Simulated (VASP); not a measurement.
# CSO (R3m) in VASP: notebook

One crystal, CSO, is run at these levels: PBE; tasks: single point.

Everything below comes from runs of VASP 6.6.1. Logs are shortened: lines on timing, memory, paths and dates and some standing lists are left out, and cuts for length are marked.

## (1) The crystal as given

It takes space group R3m (No. 160, trigonal). The conventional cell has a = 6.588 Å, b = 6.588 Å, c = 6.071 Å, α = 90.00°, β = 90.00°, γ = 120.00°. S (site symmetry 3m) has 1 C at 1.56 Å as nearest neighbours. O (site symmetry 3m) has 1 C at 1.18 Å as nearest neighbours. C (site symmetry 3m) has 1 O at 1.18 Å as nearest neighbours.

The cell comes from a database or a generator and needn't be the stable form of this composition.

## (2) Single point, PBE

Input file INCAR:

```
SYSTEM = CSO
  PREC = Accurate
  ENCUT = 520
  EDIFF = 1E-7
  ISMEAR = -1
  SIGMA = 0.05
  LREAL = .FALSE.
  LASPH = .TRUE.
  NELM = 60
  ALGO = Normal
  ISIF = 2
  LWAVE = .FALSE.
  LCHARG = .FALSE.
  GGA = PE
  NBANDS = 15
```

Input file KPOINTS:

```
Automatic mesh
0
G
  7 7 7
  0 0 0
```

Input file POSCAR:

```
CSO
1.0
    3.2939890256      1.9017854506      2.0235195782
   -3.2939890256      1.9017854506      2.0235195782
    0.0000000000     -3.8035709013      2.0235195782
S O C
1 1 1
Direct
    0.5410040000      0.5410040000      0.5410040000
    0.9914930000      0.9914930000      0.9914930000
    0.7977030000      0.7977030000      0.7977030000
```

Potentials or basis: VASP PAW PBE potentials, release 64 (S, O, C).

Run with:

```sh
> cat potpaw_PBE.64/S/POTCAR potpaw_PBE.64/O/POTCAR potpaw_PBE.64/C/POTCAR > POTCAR
> mpirun -np 1 vasp_std > vasp.out
```

OUTCAR:

```text
SYSTEM = CSO
   PREC = Accurate
   ENCUT = 520
   EDIFF = 1E-7
   ISMEAR = -1
   LREAL = .FALSE.
   LASPH = .TRUE.
   NELM = 60
   ISIF = 2
   GGA = PE

 ion  position               nearest neighbor table
   1  0.541  0.541  0.541-   3 1.56
   2  0.991  0.991  0.991-   3 1.18
   3  0.798  0.798  0.798-   2 1.18   1 1.56

  LATTYP: Found a trigonal (rhomboedric) cell.
 ALAT       =     4.3083387848
 COS(alpha) =    -0.1691079086

  Lattice vectors:

 A1 = (   3.2939890256,   1.9017854506,   2.0235195782)
 A2 = (  -3.2939890256,   1.9017854506,   2.0235195782)
 A3 = (   0.0000000000,  -3.8035709013,   2.0235195782)

Analysis of symmetry for initial positions (statically):
=====================================================================
 Subroutine PRICEL returns:
 Original cell was already a primitive cell.

 Routine SETGRP: Setting up the symmetry group for a
 trigonal (rhombohedral) supercell.

 Subroutine GETGRP returns: Found  6 space group operations
 (whereof  6 operations were pure point group operations)
 out of a pool of 12 trial point group operations.

The static configuration has the point symmetry C_3v.

Analysis of symmetry for dynamics (positions and initial velocities):
=====================================================================
 Subroutine PRICEL returns:
 Original cell was already a primitive cell.

 Routine SETGRP: Setting up the symmetry group for a
 trigonal (rhombohedral) supercell.

 Subroutine GETGRP returns: Found  6 space group operations
 (whereof  6 operations were pure point group operations)
 out of a pool of 12 trial point group operations.

The dynamic configuration has the point symmetry C_3v.

 Subroutine INISYM returns: Found  6 space group operations
 (whereof  6 operations are pure point group operations),
 and found     1 'primitive' translations

----------------------------------------------------------------------------------------

                                     Primitive cell

  volume of cell :      76.0575

  direct lattice vectors                    reciprocal lattice vectors
     3.293989026  1.901785451  2.023519578     0.151791641  0.087636945  0.164729483
    -3.293989026  1.901785451  2.023519578    -0.151791641  0.087636945  0.164729483
     0.000000000 -3.803570901  2.023519578     0.000000000 -0.175273890  0.164729483

  length of vectors
     4.308338785  4.308338785  4.308338785     0.240534278  0.240534278  0.240534278

  position of ions in fractional coordinates (direct lattice)
     0.541004000  0.541004000  0.541004000
     0.991493000  0.991493000  0.991493000
     0.797703000  0.797703000  0.797703000

  ion indices of the primitive-cell ions
   primitive index   ion index
                 1           1
                 2           2
                 3           3

----------------------------------------------------------------------------------------

 KPOINTS: Automatic mesh

Automatic generation of k-mesh.
 Grid dimensions read from file:
 generate k-points for:    7    7    7

 Generating k-lattice:

  Cartesian coordinates                     Fractional coordinates (reciprocal lattice)
     0.021684520  0.012519564  0.023532783     0.142857143 -0.000000000 -0.000000000
    -0.021684520  0.012519564  0.023532783    -0.000000000  0.142857143 -0.000000000
     0.000000000 -0.025039127  0.023532783    -0.000000000 -0.000000000  0.142857143

  Length of vectors
     0.034362040  0.034362040  0.034362040

  Shift w.r.t. Gamma in fractional coordinates (k-lattice)
     0.000000000  0.000000000  0.000000000

 Subroutine IBZKPT returns following result:
 ===========================================

 Found     44 irreducible k-points:

 Following reciprocal coordinates:
            Coordinates               Weight
  0.000000  0.000000  0.000000      1.000000
  0.142857  0.000000  0.000000      6.000000
  0.285714  0.000000  0.000000      6.000000
  0.428571 -0.000000  0.000000      6.000000
  0.142857  0.142857  0.000000      6.000000
  0.285714  0.142857 -0.000000     12.000000
[... 16 lines left out ...]
  0.285714  0.285714  0.142857      6.000000
  0.428571  0.285714  0.142857     12.000000
 [... further k-points ...]
   k-points           NKPTS =     44   k-points in BZ     NKDIM =     44   number of bands    NBANDS=     15
   number of dos      NEDOS =    301   number of ions     NIONS =      3
   total plane-waves  NPLWV =  32768
   dimension x,y,z NGX =    32 NGY =   32 NGZ =   32
   dimension x,y,z NGXF=    64 NGYF=   64 NGZF=   64
   ions per type =               1   1   1
   NGX,Y,Z   is equivalent  to a cutoff of  12.35, 12.35, 12.35 a.u.
   NGXF,Y,Z  is equivalent  to a cutoff of  24.70, 24.70, 24.70 a.u.
 SYSTEM =  CSO
   PREC   = accura    normal or accurate (medium, high low for compatibility)
   ISTART =      0    job   : 0-new  1-cont  2-samecut
   ICHARG =      2    charge: 1-file 2-atom 10-const
   ISPIN  =      1    spin polarized calculation?
   LNONCOLLINEAR =      F non collinear calculations
   LSORBIT =      F    spin-orbit coupling
   LASPH  =      T    aspherical Exc in radial PAW
   ENCUT  =  520.0 eV  38.22 Ry    6.18 a.u.   8.01  8.01  8.01*2*pi/ulx,y,z
   NELM   =     60;   NELMIN=  2; NELMDL= -5     # of ELM steps
   EDIFF  = 0.1E-06   stopping-criterion for ELM
   LREAL  =      F    real-space projection
   EDIFFG = 0.1E-05   stopping-criterion for IOM
   NSW    =      0    number of steps for IOM
   IBRION =     -1    ionic relax: 0-MD 1-quasi-New 2-CG
   NFREE  =      0    steps in history (QN), initial steepest desc. (CG)
   ISIF   =      2    stress and relaxation
   ISYM   =      2    0-nonsym 1-usesym 2-fastsym
   POTIM  = 0.5000    time-step for ionic-motion
   TEBEG  =    0.0;   TEEND  =   0.0 temperature during run
   PSTRESS=    0.0 pullay stress
   NELECT =      16.0000    total number of electrons
   NUPDOWN=      -1.0000    fix difference up-down
   EMIN   =  10.00;   EMAX   =-10.00  energy-range for DOS
   EFERMI =   0.00;   METHOD = LEGACY
   ISMEAR =    -1;   SIGMA  =   0.05  broadening in eV -4-tet -1-fermi 0-gaus
   EFERMI_NEDOS =   21; number of points for ismear=-14 and -15
   IALGO  =     38    algorithm
   IMIX   =      4    mixing-type and parameters
     AMIX     =   0.40;   BMIX     =  1.00
     AMIX_MAG =   1.60;   BMIX_MAG =  1.00
  volume/ion in A,a.u.               =      25.35       171.09
  Fermi-wavevector in a.u.,A,eV,Ry     =   0.973645  1.839923 12.898118  0.947985
  Thomas-Fermi vector in A             =   2.104041
   LORBIT       =      0    0 simple, 1 ext, 2 COOP (PROOUT), +10 PAW based schemes
   GGA     = PE    functional components
   LHFCALC =     F    Hartree Fock is set to
   AEXX    =    0.0000 exact exchange contribution
   IVDW    =     0    specifies the selected vdW correction
   LEPSILON=     F    determine dielectric tensor
   LRPA    =     F    only Hartree local field effects (RPA)
 non-spin polarized calculation
  energy-cutoff  :      520.00
  volume of cell :       76.06
 maximum number of plane-waves:      2075
   NGX = 15   NGY = 15   NGZ = 15

 number of electron      15.9999996 magnetization

 Free energy of the ion-electron system (eV)
  ---------------------------------------------------
  ext. energy  EPLUGINS =         0.00000000
  ---------------------------------------------------
  free energy    TOTEN  =       -19.89875698 eV

  energy without entropy =      -19.89875698  energy(sigma->0) =      -19.89875698

 E-fermi :  -1.5337     XC(G=0):  -6.7310

 val. band max:       -2.6635727885   @ k =   0.4286  -0.0000   0.0000
 cond. band min:       2.2626601760   @ k =  -0.1429   0.1429   0.0000
 fundamental gap:      4.9262329645
 Fermi energy:        -1.5337082388

 k-point     1 :       0.0000    0.0000    0.0000
  band No.  band energies     occupation
      1     -23.8361      2.00000
      2     -15.9666      2.00000
      3      -9.0415      2.00000
      4      -6.7600      2.00000
      5      -6.7600      2.00000
      6      -6.7078      2.00000
      7      -2.7900      2.00000
      8      -2.7900      2.00000
      9       2.3057      0.00000
     10       2.3057      0.00000
     11       3.0092      0.00000
     12       5.9724      0.00000
     13       9.0798      0.00000
     14       9.0798      0.00000
     15      10.5832      0.00000

 k-point     2 :       0.1429    0.0000    0.0000
  band No.  band energies     occupation
      1     -23.8345      2.00000
      2     -15.9649      2.00000
      3      -8.9826      2.00000
      4      -6.8621      2.00000
      5      -6.7626      2.00000
      6      -6.7453      2.00000
      7      -2.8486      2.00000
      8      -2.7654      2.00000
      9       2.3275      0.00000
     10       2.3722      0.00000
     11       3.3549      0.00000
     12       5.9591      0.00000
     13       8.6732      0.00000
     14       9.0015      0.00000
     15      10.2541      0.00000

 k-point     3 :       0.2857    0.0000    0.0000
  band No.  band energies     occupation
      1     -23.8311      2.00000
      2     -15.9610      2.00000
      3      -8.8286      2.00000
      4      -7.1152      2.00000
      5      -6.8216      2.00000
      6      -6.7683      2.00000
      7      -2.9734      2.00000
      8      -2.7094      2.00000
      9       2.3761      0.00000
     10       2.6005      0.00000
     11       4.1666      0.00000
     12       5.9340      0.00000
     13       8.0488      0.00000
     14       8.2055      0.00000
     15      10.3155      0.00000

 k-point     4 :       0.4286   -0.0000    0.0000
  band No.  band energies     occupation
      1     -23.8282      2.00000
      2     -15.9579      2.00000
      3      -8.6691      2.00000
      4      -7.3509      2.00000
      5      -6.8807      2.00000
      6      -6.7728      2.00000
      7      -3.0672      2.00000
      8      -2.6636      2.00000
      9       2.4145      0.00000
     10       2.8175      0.00000
     11       5.1305      0.00000
     12       5.8968      0.00000
     13       7.0753      0.00000
     14       7.6741      0.00000
     15      10.3182      0.00000
[... 307 lines left out ...]
 k-point    22 :      -0.1429    0.1429    0.1429
  band No.  band energies     occupation
      1     -23.8321      2.00000
      2     -15.9533      2.00000
      3      -8.9844      2.00000
      4      -6.9114      2.00000
      5      -6.8218      2.00000
      6      -6.7424      2.00000
      7      -2.8707      2.00000
      8      -2.7919      2.00000
      9       2.2814      0.00000
     10       2.4813      0.00000
     11       3.8153      0.00000
     12       5.8538      0.00000
     13       8.5682      0.00000
     14       8.6550      0.00000
     15       9.7671      0.00000

 k-point    23 :       0.2857    0.2857    0.1429
  band No.  band energies     occupation
      1     -23.8252      2.00000
      2     -15.9382      2.00000
      3      -8.7872      2.00000
      4      -7.1138      2.00000
      5      -7.0549      2.00000
      6      -6.8957      2.00000
      7      -2.8193      2.00000
      8      -2.7466      2.00000
      9       2.4766      0.00000
     10       2.6541      0.00000
     11       4.9465      0.00000
     12       5.9831      0.00000
     13       7.1849      0.00000
     14       7.6184      0.00000
     15      10.9807      0.00000

 k-point    24 :       0.4286    0.2857    0.1429
  band No.  band energies     occupation
      1     -23.8236      2.00000
      2     -15.9182      2.00000
      3      -8.9508      2.00000
      4      -7.1467      2.00000
      5      -6.9375      2.00000
      6      -6.8443      2.00000
      7      -2.8350      2.00000
      8      -2.7505      2.00000
      9       2.3830      0.00000
     10       2.5850      0.00000
     11       4.7036      0.00000
     12       6.3499      0.00000
     13       7.3019      0.00000
     14       7.7957      0.00000
     15      10.6435      0.00000

 [... further k-points ...]

------------------------ aborting loop because EDIFF is reached ----------------------------------------

  FORCE on cell =-STRESS in cart. coord.  units (eV):
  Direction    XX          YY          ZZ          XY          YZ          ZX
  --------------------------------------------------------------------------------------
  -------------------------------------------------------------------------------------
  Total        0.1036329      0.1036329      0.0606831      0.0000000     -0.0000000      0.0000000
  in kB        2.1830609      2.1830609      1.2783097      0.0000000     -0.0000000      0.0000000
  external PRESSURE =       1.8814772 kB  Pullay stress =       0.0000000 kB

 VOLUME and BASIS-vectors are now :
 -----------------------------------------------------------------------------
  energy-cutoff  :      520.00
  volume of cell :       76.06
      direct lattice vectors                 reciprocal lattice vectors
     3.293989026  1.901785451  2.023519578     0.151791641  0.087636945  0.164729483
    -3.293989026  1.901785451  2.023519578    -0.151791641  0.087636945  0.164729483
     0.000000000 -3.803570901  2.023519578     0.000000000 -0.175273890  0.164729483

 POSITION                                       TOTAL-FORCE (eV/Angst)
 -----------------------------------------------------------------------------------
      0.00000     -0.00000      3.28420         0.000000      0.000000     -0.021733
      0.00000     -0.00000      6.01892         0.000000      0.000000     -0.007358
      0.00000     -0.00000      4.84250         0.000000     -0.000000      0.029090
 -----------------------------------------------------------------------------------
    total drift:                               -0.000000     -0.000000      0.000462

  FREE ENERGIE OF THE ION-ELECTRON SYSTEM (eV)
  ---------------------------------------------------
  free  energy   TOTEN  =       -19.8987569761 eV

  energy  without entropy=      -19.8987569760  energy(sigma->0) =      -19.89875698
```

It took 31 s on 1 thread of Intel Xeon Platinum 8488C (Sapphire Rapids), shared host; peak memory 0.19 GiB.

What came out:

```yaml
Free_energy: -19.8988 eV
Pressure: 0.2 GPa
Largest_force: 0.029 eV/Å
Band_gap_on_the_k_mesh: 4.93 eV, indirect (least direct gap 5.06 eV)
```

Forces on the atoms (eV/Å):
```
S    0.000  0.000 -0.022
O    0.000  0.000 -0.007
C    0.000  0.000  0.029
```

Caveat: the standard files for N, O and F lose accuracy on very short bonds; an odd mesh through Γ misses points on the zone boundary, where band edges often lie.

## (3) Single point, PBE (volume scaled by 1.02)

Input file INCAR:

```
  PREC = Accurate
  ENCUT = 520
  EDIFF = 1E-7
  ISMEAR = -1
  SIGMA = 0.05
  LREAL = False
  LASPH = True
  NELM = 80
  ALGO = Normal
  ISIF = 2
  LWAVE = False
  LCHARG = False
  GGA = PE
  NBANDS = 15
```

Input file KPOINTS:

```
regular mesh
0
Gamma
  7 7 7
```

Input file POSCAR:

```
CSO
1.0
    3.3158041582      1.9143804233      2.0369207607
   -3.3158041582      1.9143804233      2.0369207607
    0.0000000000     -3.8287608467      2.0369207607
S O C
1 1 1
Direct
    0.5410040000      0.5410040000      0.5410040000
    0.9914930000      0.9914930000      0.9914930000
    0.7977030000      0.7977030000      0.7977030000
```

Potentials or basis: VASP PAW PBE potentials, release 64 (S, O, C).

Run with:

```sh
> cat potpaw_PBE.64/S/POTCAR potpaw_PBE.64/O/POTCAR potpaw_PBE.64/C/POTCAR > POTCAR
> mpirun -np 1 vasp_std > vasp.out
```

Wall time 31 s (1 thread of Intel Xeon Platinum 8488C (Sapphire Rapids), shared host); peak memory 0.18 GiB.

It converged, with:

```
Free energy            : -19.8956 eV
Pressure               : -1.0 GPa
Largest force          : 0.774 eV/Å
Band gap on the k mesh : 4.88 eV, indirect (least direct gap 5.00 eV)
```

Forces in eV/Å, atoms in the order of the input:
```
S    0.000  0.000  0.484
O    0.000  0.000 -0.774
C    0.000  0.000  0.290
```

Stress tensor (GPa, compression positive):
```
 0.18  0.00  0.00
 0.00  0.18  0.00
 0.00  0.00 -3.45
```

Levels at points of the mesh, in eV from the valence-band top:
```csv
k point,band 4,band 5,band 6,band 7,band 8,band 9,band 10,band 11,band 12,band 13
"(0.00, 0.00, 0.00)",-4.05,-4.03,-4.03,-0.12,-0.12,4.91,4.91,5.62,8.52,11.69
```

Caveat: the standard files for N, O and F lose accuracy on very short bonds; an odd mesh through Γ misses points on the zone boundary, where band edges often lie.
